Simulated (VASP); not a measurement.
# O (I4_1/amd) in VASP: notebook, part 2 of 2

VASP 6.6.1. The steps go on from the part before.

**3. Single point, r2SCAN (strain -0.0500 x Voigt [0, 0, 1, 0, 0, 0])**

Contents of POSCAR:

```
O
1.0
    0.0000000000      2.1708564400      2.0623136180
    2.1708564400      0.0000000000      2.0623136180
    2.1708564400      2.1708564400      0.0000000000
O
2
Direct
    0.2500000000      0.2500000000      0.2500000000
    0.0000000000      0.0000000000      0.0000000000
```

Contents of INCAR.step1:

```
PREC = Accurate
ENCUT = 520
ISMEAR = 0
SIGMA = 0.15
LREAL = False
LASPH = True
NELM = 100
NBANDS = 13
GGA = PE
ALGO = Normal
EDIFF = 1E-4
LWAVE = True
LCHARG = False
```

Contents of INCAR.step2:

```
PREC = Accurate
ENCUT = 520
EDIFF = 1E-6
ISMEAR = 0
SIGMA = 0.15
LREAL = False
LASPH = True
NELM = 100
ALGO = Normal
ISIF = 2
LWAVE = False
LCHARG = False
METAGGA = R2SCAN
LMIXTAU = True
NBANDS = 13
ISTART = 1
```

Contents of KPOINTS:

```
Automatic mesh
0
Gamma
  18 18 18
```

Potentials or basis: VASP PAW PBE potentials, release 64 (O).

The run is started by

```bash
$ cat potpaw_PBE.64/O/POTCAR > POTCAR
$ cp INCAR.step1 INCAR
$ mpirun -np 1 vasp_std > vasp.out
$ cp INCAR.step2 INCAR
$ mpirun -np 1 vasp_std > vasp.out
```

OUTCAR:

```text
PREC = Accurate
   ENCUT = 520
   EDIFF = 1E-6
   ISMEAR = 0
   LREAL = False
   LASPH = True
   NELM = 100
   ISIF = 2
   METAGGA = R2SCAN
   ISTART = 1

 ion  position               nearest neighbor table
   1  0.250  0.250  0.250-   2 1.85   2 1.85   2 1.85   2 1.85
   2  0.000  0.000  0.000-   1 1.85   1 1.85   1 1.85   1 1.85

  LATTYP: Found a body centered tetragonal cell.
 ALAT       =     3.0700546194
 C/A-ratio  =     1.3435028843

  Lattice vectors:

 A1 = (   0.0000000000,  -2.1708564400,  -2.0623136180)
 A2 = (   0.0000000000,   2.1708564400,  -2.0623136180)
 A3 = (   2.1708564400,   0.0000000000,   2.0623136180)

Analysis of symmetry for initial positions (statically):
=====================================================================
 Subroutine PRICEL returns:
 Original cell was already a primitive cell.

 Routine SETGRP: Setting up the symmetry group for a
 body centered tetragonal supercell.

 Subroutine GETGRP returns: Found 16 space group operations
 (whereof  8 operations were pure point group operations)
 out of a pool of 16 trial point group operations.

The static configuration has the point symmetry D_2d.
 The point group associated with its full space group is D_4h.

Analysis of symmetry for dynamics (positions and initial velocities):
=====================================================================
 Subroutine PRICEL returns:
 Original cell was already a primitive cell.

 Routine SETGRP: Setting up the symmetry group for a
 body centered tetragonal supercell.

 Subroutine GETGRP returns: Found 16 space group operations
 (whereof  8 operations were pure point group operations)
 out of a pool of 16 trial point group operations.

The dynamic configuration has the point symmetry D_2d.
 The point group associated with its full space group is D_4h.

 Subroutine INISYM returns: Found 16 space group operations
 (whereof  8 operations are pure point group operations),
 and found     1 'primitive' translations

----------------------------------------------------------------------------------------
[... 118 lines left out ...]
   METAGGA = R2SCAN    functional components
   LHFCALC =     F    Hartree Fock is set to
   AEXX    =    0.0000 exact exchange contribution
   IVDW    =     0    specifies the selected vdW correction
   LEPSILON=     F    determine dielectric tensor
   LRPA    =     F    only Hartree local field effects (RPA)
 non-spin polarized calculation
 Gauss-broadening in eV      SIGMA  =   0.15
  energy-cutoff  :      520.00
  volume of cell :       19.44
 maximum number of plane-waves:       538
   NGX = 11   NGY = 11   NGZ = 11

 number of electron      12.0000001 magnetization

 Free energy of the ion-electron system (eV)
  ---------------------------------------------------
  ext. energy  EPLUGINS =         0.00000000
  ---------------------------------------------------
  free energy    TOTEN  =        -7.47493931 eV

  energy without entropy =       -7.46035985  energy(sigma->0) =       -7.46764958

 E-fermi :   1.1558     XC(G=0): -11.2252

 val. band max:        1.1494253561   @ k =   0.1667   0.1111   0.0000
 cond. band min:       1.1616993261   @ k =  -0.4444   0.1667   0.1111
 fundamental gap:      0.0122739700
 Fermi energy:         1.1557974512

 k-point     1 :       0.0000    0.0000    0.0000
  band No.  band energies     occupation
      1     -22.4954      2.00000
      2     -13.1711      2.00000
      3      -3.3676      2.00000
      4      -3.3676      2.00000
      5      -2.9817      2.00000
      6       0.1202      2.00000
      7       0.4846      2.00000
      8       0.4846      2.00000
      9      11.5910      0.00000
     10      25.7562      0.00000
     11      25.7562      0.00000
     12      25.9738      0.00000
     13      27.1403      0.00000
[... 354 lines left out ...]
  band No.  band energies     occupation
      1     -21.7336      2.00000
      2     -14.6170      2.00000
      3      -4.1166      2.00000
      4      -3.8995      2.00000
      5      -3.5011      2.00000
      6       1.0782      1.53534
      7       1.0799      1.52590
      8       1.2783      0.24828
      9      13.2372      0.00000
     10      20.9824      0.00000
     11      22.2169      0.00000
     12      24.9978      0.00000
     13      30.2613      0.00000

 [... further k-points ...]
[... 5 lines left out ...]
  --------------------------------------------------------------------------------------
  -------------------------------------------------------------------------------------
  Total        1.2269299      1.2269299      0.5833944      0.0000000      0.0000000     -0.0000000
  in kB      101.1307983    101.1307983     48.0868076      0.0000000      0.0000000     -0.0000000
  external PRESSURE =      83.4494681 kB  Pullay stress =       0.0000000 kB

 VOLUME and BASIS-vectors are now :
 -----------------------------------------------------------------------------
  energy-cutoff  :      520.00
  volume of cell :       19.44
      direct lattice vectors                 reciprocal lattice vectors
     0.000000000  2.170856440  2.062313618    -0.230323844  0.230323844  0.242446152
     2.170856440  0.000000000  2.062313618     0.230323844 -0.230323844  0.242446152
     2.170856440  2.170856440  0.000000000     0.230323844  0.230323844 -0.242446152

 POSITION                                       TOTAL-FORCE (eV/Angst)
 -----------------------------------------------------------------------------------
      1.08543      1.08543      1.03116         0.000000      0.000000     -0.000000
      0.00000      0.00000      0.00000        -0.000000     -0.000000      0.000000
 -----------------------------------------------------------------------------------
    total drift:                               -0.000000      0.000000      0.000000

  FREE ENERGIE OF THE ION-ELECTRON SYSTEM (eV)
  ---------------------------------------------------
  free  energy   TOTEN  =        -7.4749393124 eV

  energy  without entropy=       -7.4603598476  energy(sigma->0) =       -7.46764958
```

OUTCAR.step1:

```text
PREC = Accurate
   ENCUT = 520
   ISMEAR = 0
   LREAL = False
   LASPH = True
[... 608 lines left out ...]
      1.08543      1.08543      1.03116         0.000000      0.000000      0.000000
      0.00000      0.00000      0.00000        -0.000000     -0.000000     -0.000000
 -----------------------------------------------------------------------------------
    total drift:                               -0.000000      0.000000      0.000000

  FREE ENERGIE OF THE ION-ELECTRON SYSTEM (eV)
  ---------------------------------------------------
  free  energy   TOTEN  =        -6.1281313279 eV

  energy  without entropy=       -6.1126260835  energy(sigma->0) =       -6.12037871
```

OSZICAR.step1:

```text
N       E                     dE             d eps       ncg     rms          rms(c)
DAV:   1     0.361214205153E+02    0.36121E+02   -0.67223E+03 12672   0.881E+02
DAV:   2    -0.510660068367E+01   -0.41228E+02   -0.39087E+02 15265   0.183E+02
DAV:   3    -0.612826995630E+01   -0.10217E+01   -0.10132E+01 15435   0.263E+01
DAV:   4    -0.613066094405E+01   -0.23910E-02   -0.23908E-02 15480   0.156E+00
DAV:   5    -0.613066848828E+01   -0.75442E-05   -0.75439E-05 13593   0.794E-02    0.850E-01
DAV:   6    -0.612785697083E+01    0.28115E-02   -0.39713E-03 15800   0.527E-01    0.465E-01
DAV:   7    -0.612800631475E+01   -0.14934E-03   -0.29387E-03 15715   0.441E-01    0.972E-02
DAV:   8    -0.612812020153E+01   -0.11389E-03   -0.11477E-04 11164   0.119E-01    0.173E-02
DAV:   9    -0.612813132786E+01   -0.11126E-04   -0.12059E-05 11415   0.351E-02
   1 F= -.61281313E+01 E0= -.61203787E+01  d E =-.155052E-01
```

It took 3.5 min on 1 thread of AMD EPYC 9R45 (Zen 5), shared host; peak memory 0.17 GiB.

What came out:

```yaml
Free_energy: -7.4749 eV
Pressure: 8.3 GPa
Band_gap_on_the_k_mesh: zero (bands 6 and 7 overlap by 1.13 eV)
```

Caveat: the cell differs from its parent crystal (strain -0.0500 x Voigt [0, 0, 1, 0, 0, 0]); the stress differs along the axes, from 5 to 10 GPa; the PAW data sets were made with another functional, which shifts forces and pressure a little.
